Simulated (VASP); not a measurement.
# TaAl3 (I4/mmm) in VASP: a series of runs

Runs on TaAl3. Level: r2SCAN. Tasks: single point.

All numbers are computed with VASP 6.6.1; they aren't measurements. Logs are shortened: lines on timing, memory, paths and dates and some standing lists are left out, and cuts for length are marked.

## 1. The cell of the first run

It takes space group I4/mmm (No. 139, tetragonal). Conventional cell: a = 3.759 Å, b = 3.759 Å, c = 8.326 Å, α = 90.00°, β = 90.00°, γ = 90.00°. Ta (site symmetry 4/mmm) has 12 Al at 2.66 to 2.80 Å within 3.5 Å. Al (site symmetry 4/mmm) has 4 Ta at 2.66 Å and 8 Al at 2.80 Å within 3.5 Å. Al (site symmetry -4m2) has 8 Al at 2.66 to 2.80 Å and 4 Ta at 2.80 Å within 3.5 Å.

## 2. Single point, r2SCAN (14.70 Å³/atom)

POSCAR

```
TaAl3
1.0
   -1.8793618243      1.8793618243      4.1630839037
    1.8793618243     -1.8793618243      4.1630839037
    1.8793618243      1.8793618243     -4.1630839037
Ta Al
1 3
Direct
    0.5000000000      0.5000000000      0.0000000000
    0.0000000000      0.0000000000      0.0000000000
    0.7500000000      0.2500000000      0.5000000000
    0.2500000000      0.7500000000      0.5000000000
```

INCAR.step1

```
SYSTEM = TaAl3
  PREC = Accurate
  ENCUT = 520
  ISMEAR = 0
  SIGMA = 0.1
  LREAL = .FALSE.
  LASPH = .TRUE.
  NELM = 80
  NBANDS = 18
  GGA = PE
  ALGO = Normal
  EDIFF = 1E-4
  LWAVE = .TRUE.
  LCHARG = .FALSE.
```

INCAR.step2

```
SYSTEM = TaAl3
  PREC = Accurate
  ENCUT = 520
  EDIFF = 1E-7
  ISMEAR = 0
  SIGMA = 0.1
  LREAL = .FALSE.
  LASPH = .TRUE.
  NELM = 80
  ALGO = Normal
  ISIF = 2
  LWAVE = .FALSE.
  LCHARG = .FALSE.
  METAGGA = R2SCAN
  LMIXTAU = .TRUE.
  NBANDS = 18
  ISTART = 1
```

KPOINTS

```
regular mesh
0
G
  16 16 16
  0 0 0
```

Potentials or basis: VASP PAW PBE potentials, release 64 (Ta_pv, Al).

Run with:

```
$ cat potpaw_PBE.64/Ta_pv/POTCAR potpaw_PBE.64/Al/POTCAR > POTCAR
$ cp INCAR.step1 INCAR
$ mpirun -np 1 vasp_std > vasp.out
$ cp INCAR.step2 INCAR
$ mpirun -np 1 vasp_std > vasp.out
```

OUTCAR:

```text
SYSTEM = TaAl3
   PREC = Accurate
   ENCUT = 520
   EDIFF = 1E-7
   ISMEAR = 0
   LREAL = .FALSE.
   LASPH = .TRUE.
   NELM = 80
   ISIF = 2
   METAGGA = R2SCAN
   ISTART = 1

 ion  position               nearest neighbor table
   1  0.500  0.500  0.000-   2 2.66   2 2.66   2 2.66   2 2.66   4 2.80   3 2.80   4 2.80   3 2.80
                             4 2.80   4 2.80   3 2.80   3 2.80
   2  0.000  0.000  0.000-   1 2.66   1 2.66   1 2.66   1 2.66   4 2.80   3 2.80   4 2.80   4 2.80
                             3 2.80   3 2.80   4 2.80   3 2.80
   3  0.750  0.250  0.500-   4 2.66   4 2.66   4 2.66   4 2.66   2 2.80   1 2.80   2 2.80   2 2.80
                             1 2.80   1 2.80   2 2.80   1 2.80
   4  0.250  0.750  0.500-   3 2.66   3 2.66   3 2.66   3 2.66   2 2.80   1 2.80   2 2.80   1 2.80
                             2 2.80   2 2.80   1 2.80   1 2.80

  LATTYP: Found a body centered tetragonal cell.
 ALAT       =     3.7587236486
 C/A-ratio  =     2.2151582787

  Lattice vectors:

 A1 = (  -1.8793618243,   1.8793618243,   4.1630839037)
 A2 = (   1.8793618243,  -1.8793618243,   4.1630839037)
 A3 = (   1.8793618243,   1.8793618243,  -4.1630839037)

Analysis of symmetry for initial positions (statically):
=====================================================================
 Subroutine PRICEL returns:
 Original cell was already a primitive cell.

 Routine SETGRP: Setting up the symmetry group for a
 body centered tetragonal supercell.

 Subroutine GETGRP returns: Found 16 space group operations
 (whereof 16 operations were pure point group operations)
 out of a pool of 16 trial point group operations.

The static configuration has the point symmetry D_4h.

Analysis of symmetry for dynamics (positions and initial velocities):
=====================================================================
 Subroutine PRICEL returns:
 Original cell was already a primitive cell.

 Routine SETGRP: Setting up the symmetry group for a
 body centered tetragonal supercell.

 Subroutine GETGRP returns: Found 16 space group operations
 (whereof 16 operations were pure point group operations)
 out of a pool of 16 trial point group operations.

The dynamic configuration has the point symmetry D_4h.

 Subroutine INISYM returns: Found 16 space group operations
 (whereof 16 operations are pure point group operations),
 and found     1 'primitive' translations

----------------------------------------------------------------------------------------

                                     Primitive cell

  volume of cell :      58.8161

  direct lattice vectors                    reciprocal lattice vectors
    -1.879361824  1.879361824  4.163083904     0.000000000  0.266047758  0.120103272
     1.879361824 -1.879361824  4.163083904     0.266047758  0.000000000  0.120103272
     1.879361824  1.879361824 -4.163083904     0.266047758  0.266047758  0.000000000

  length of vectors
     4.939156742  4.939156742  4.939156742     0.291901020  0.291901020  0.376248348

  position of ions in fractional coordinates (direct lattice)
     0.500000000  0.500000000  0.000000000
     0.000000000  0.000000000  0.000000000
     0.750000000  0.250000000  0.500000000
     0.250000000  0.750000000  0.500000000

  ion indices of the primitive-cell ions
   primitive index   ion index
                 1           1
                 2           2
                 3           3
                 4           4

----------------------------------------------------------------------------------------

 KPOINTS: regular mesh

Automatic generation of k-mesh.
 Grid dimensions read from file:
 generate k-points for:   16   16   16

 Generating k-lattice:

  Cartesian coordinates                     Fractional coordinates (reciprocal lattice)
     0.000000000  0.016627985  0.007506455     0.062500000  0.000000000 -0.000000000
     0.016627985  0.000000000  0.007506455     0.000000000  0.062500000 -0.000000000
     0.016627985  0.016627985  0.000000000     0.000000000  0.000000000  0.062500000

  Length of vectors
     0.018243814  0.018243814  0.023515522

  Shift w.r.t. Gamma in fractional coordinates (k-lattice)
     0.000000000  0.000000000  0.000000000

 Subroutine IBZKPT returns following result:
 ===========================================

 Found    349 irreducible k-points:

 Following reciprocal coordinates:
            Coordinates               Weight
  0.000000  0.000000  0.000000      1.000000
  0.062500 -0.000000  0.000000      8.000000
  0.125000 -0.000000  0.000000      8.000000
  0.187500 -0.000000  0.000000      8.000000
  0.250000 -0.000000  0.000000      8.000000
  0.312500 -0.000000  0.000000      8.000000
[... 16 lines left out ...]
 -0.125000  0.062500 -0.000000     16.000000
 -0.062500  0.062500  0.000000      4.000000
 [... further k-points ...]
   k-points           NKPTS =    349   k-points in BZ     NKDIM =    349   number of bands    NBANDS=     18
   number of dos      NEDOS =    301   number of ions     NIONS =      4
   total plane-waves  NPLWV =  64000
   dimension x,y,z NGX =    40 NGY =   40 NGZ =   40
   dimension x,y,z NGXF=    80 NGYF=   80 NGZF=   80
   ions per type =               1   3
   NGX,Y,Z   is equivalent  to a cutoff of  13.46, 13.46, 13.46 a.u.
   NGXF,Y,Z  is equivalent  to a cutoff of  26.93, 26.93, 26.93 a.u.
 SYSTEM =  TaAl3
   PREC   = accura    normal or accurate (medium, high low for compatibility)
   ISTART =      1    job   : 0-new  1-cont  2-samecut
   ICHARG =      0    charge: 1-file 2-atom 10-const
   ISPIN  =      1    spin polarized calculation?
   LNONCOLLINEAR =      F non collinear calculations
   LSORBIT =      F    spin-orbit coupling
   LASPH  =      T    aspherical Exc in radial PAW
   ENCUT  =  520.0 eV  38.22 Ry    6.18 a.u.   9.18  9.18  9.18*2*pi/ulx,y,z
   NELM   =     80;   NELMIN=  2; NELMDL=  0     # of ELM steps
   EDIFF  = 0.1E-06   stopping-criterion for ELM
   LREAL  =      F    real-space projection
   EDIFFG = 0.1E-05   stopping-criterion for IOM
   NSW    =      0    number of steps for IOM
   IBRION =     -1    ionic relax: 0-MD 1-quasi-New 2-CG
   NFREE  =      0    steps in history (QN), initial steepest desc. (CG)
   ISIF   =      2    stress and relaxation
   ISYM   =      2    0-nonsym 1-usesym 2-fastsym
   POTIM  = 0.5000    time-step for ionic-motion
   TEBEG  =    0.0;   TEEND  =   0.0 temperature during run
   PSTRESS=    0.0 pullay stress
   NELECT =      20.0000    total number of electrons
   NUPDOWN=      -1.0000    fix difference up-down
   EMIN   =  10.00;   EMAX   =-10.00  energy-range for DOS
   EFERMI =   0.00;   METHOD = LEGACY
   ISMEAR =     0;   SIGMA  =   0.10  broadening in eV -4-tet -1-fermi 0-gaus
   EFERMI_NEDOS =   21; number of points for ismear=-14 and -15
   IALGO  =     38    algorithm
   IMIX   =      4    mixing-type and parameters
     AMIX     =   0.40;   BMIX     =  1.00
     AMIX_MAG =   1.60;   BMIX_MAG =  1.00
  volume/ion in A,a.u.               =      14.70        99.23
  Fermi-wavevector in a.u.,A,eV,Ry     =   1.142667  2.159327 17.764948  1.305687
  Thomas-Fermi vector in A             =   2.279364
   LORBIT       =      0    0 simple, 1 ext, 2 COOP (PROOUT), +10 PAW based schemes
   METAGGA = R2SCAN    functional components
   LHFCALC =     F    Hartree Fock is set to
   AEXX    =    0.0000 exact exchange contribution
   IVDW    =     0    specifies the selected vdW correction
   LEPSILON=     F    determine dielectric tensor
   LRPA    =     F    only Hartree local field effects (RPA)
 non-spin polarized calculation
 Gauss-broadening in eV      SIGMA  =   0.10
  energy-cutoff  :      520.00
  volume of cell :       58.82
 maximum number of plane-waves:      1602
 NGX is ok and might be reduce to    40
   NGX = 19   NGY = 19   NGZ = 19

 number of electron      20.0000000 magnetization

 Free energy of the ion-electron system (eV)
  ---------------------------------------------------
  ext. energy  EPLUGINS =         0.00000000
  ---------------------------------------------------
  free energy    TOTEN  =       -70.17486143 eV

  energy without entropy =      -70.17202277  energy(sigma->0) =      -70.17344210

 E-fermi :   8.6877     XC(G=0): -12.2623

 val. band max:        8.6726728757   @ k =  -0.4375   0.4375   0.3750
 cond. band min:       8.6983281334   @ k =  -0.3750   0.3750   0.3750
 fundamental gap:      0.0256552577
 Fermi energy:         8.6876746208

 k-point     1 :       0.0000    0.0000    0.0000
  band No.  band energies     occupation
      1     -26.5715      2.00000
      2     -26.5715      2.00000
      3     -26.3933      2.00000
      4      -3.2695      2.00000
      5       4.4468      2.00000
      6       5.3762      2.00000
[... 10 lines left out ...]
     17      14.3675      0.00000
     18      16.2600      0.00000

 k-point     2 :       0.0625   -0.0000    0.0000
  band No.  band energies     occupation
      1     -26.5743      2.00000
      2     -26.5714      2.00000
      3     -26.3932      2.00000
      4      -3.2095      2.00000
      5       4.3248      2.00000
      6       5.3459      2.00000
[... 10 lines left out ...]
     17      14.5419      0.00000
     18      16.3312      0.00000

 k-point     3 :       0.1250   -0.0000    0.0000
  band No.  band energies     occupation
      1     -26.5822      2.00000
      2     -26.5709      2.00000
      3     -26.3929      2.00000
      4      -3.0307      2.00000
      5       4.0271      2.00000
      6       5.1153      2.00000
[... 10 lines left out ...]
     17      14.9996      0.00000
     18      16.4820      0.00000

 k-point     4 :       0.1875   -0.0000    0.0000
  band No.  band energies     occupation
      1     -26.5939      2.00000
      2     -26.5701      2.00000
      3     -26.3924      2.00000
      4      -2.7365      2.00000
      5       3.6217      2.00000
      6       4.7069      2.00000
[... 375 lines left out ...]
      4      -2.7375      2.00000
      5       3.9130      2.00000
      6       4.8269      2.00000
[... 10 lines left out ...]
     17      14.9926      0.00000
     18      15.9757      0.00000

 k-point    23 :      -0.1250    0.0625   -0.0000
  band No.  band energies     occupation
      1     -26.5820      2.00000
      2     -26.5735      2.00000
      3     -26.3924      2.00000
      4      -3.0116      2.00000
      5       4.3885      2.00000
      6       4.9965      2.00000
[... 10 lines left out ...]
     17      14.9592      0.00000
     18      16.0012      0.00000

 k-point    24 :      -0.0625    0.0625    0.0000
  band No.  band energies     occupation
      1     -26.5743      2.00000
      2     -26.5739      2.00000
      3     -26.3929      2.00000
      4      -3.1700      2.00000
      5       4.5365      2.00000
      6       5.1092      2.00000
[... 10 lines left out ...]
     17      14.5846      0.00000
     18      16.3066      0.00000

 [... further k-points ...]

------------------------ aborting loop because EDIFF is reached ----------------------------------------

  FORCE on cell =-STRESS in cart. coord.  units (eV):
  Direction    XX          YY          ZZ          XY          YZ          ZX
  --------------------------------------------------------------------------------------
  -------------------------------------------------------------------------------------
  Total        3.6038841      3.6038841      3.5784644      0.0000000     -0.0000000      0.0000000
  in kB       98.1715035     98.1715035     97.4790579      0.0000000     -0.0000000      0.0000000
  external PRESSURE =      97.9406883 kB  Pullay stress =       0.0000000 kB

 VOLUME and BASIS-vectors are now :
 -----------------------------------------------------------------------------
  energy-cutoff  :      520.00
  volume of cell :       58.82
      direct lattice vectors                 reciprocal lattice vectors
    -1.879361824  1.879361824  4.163083904     0.000000000  0.266047758  0.120103272
     1.879361824 -1.879361824  4.163083904     0.266047758  0.000000000  0.120103272
     1.879361824  1.879361824 -4.163083904     0.266047758  0.266047758  0.000000000

 POSITION                                       TOTAL-FORCE (eV/Angst)
 -----------------------------------------------------------------------------------
      0.00000      0.00000      4.16308         0.000000      0.000000     -0.000000
      0.00000      0.00000      0.00000         0.000000      0.000000     -0.000000
      0.00000      1.87936      2.08154        -0.000000     -0.000000      0.000000
      1.87936      0.00000      2.08154         0.000000     -0.000000      0.000000
 -----------------------------------------------------------------------------------
    total drift:                               -0.000000     -0.000000      0.000000

  FREE ENERGIE OF THE ION-ELECTRON SYSTEM (eV)
  ---------------------------------------------------
  free  energy   TOTEN  =       -70.1748614266 eV

  energy  without entropy=      -70.1720227724  energy(sigma->0) =      -70.17344210
```

Wall time 29 min (1 thread of AMD EPYC 9R45 (Zen 5), shared host); peak memory 0.49 GiB.

Results:

* Free energy: -70.1749 eV
* Pressure: 9.8 GPa
* Band gap on the k mesh: zero (bands 10 and 11 overlap by 0.46 eV)

Levels at points of the mesh, in eV from the Fermi level:
```csv
k point,band 8,band 9,band 10,band 11,band 12,band 13
"(0.00, 0.00, 0.00)",-2.52,-2.52,0.15,1.46,1.46,1.99
"(0.50, 0.00, 0.00)",-2.53,-1.45,-0.35,1.77,2.14,2.81
"(0.50, 0.50, 0.00)",-3.66,-3.38,-2.41,1.53,2.69,2.72
"(0.50, 0.50, 0.50)",-1.49,-1.42,-0.07,-0.07,0.40,3.27
```

Caveat: the cell stands under pressure; the PAW data sets were made with another functional, which shifts forces and pressure a little; spin-orbit coupling is left out, which moves the levels of the heavy elements.

(Continued in part 2 of 2.)

The gap in the log of VASP goes by the Fermi energy; the results here count the filled bands.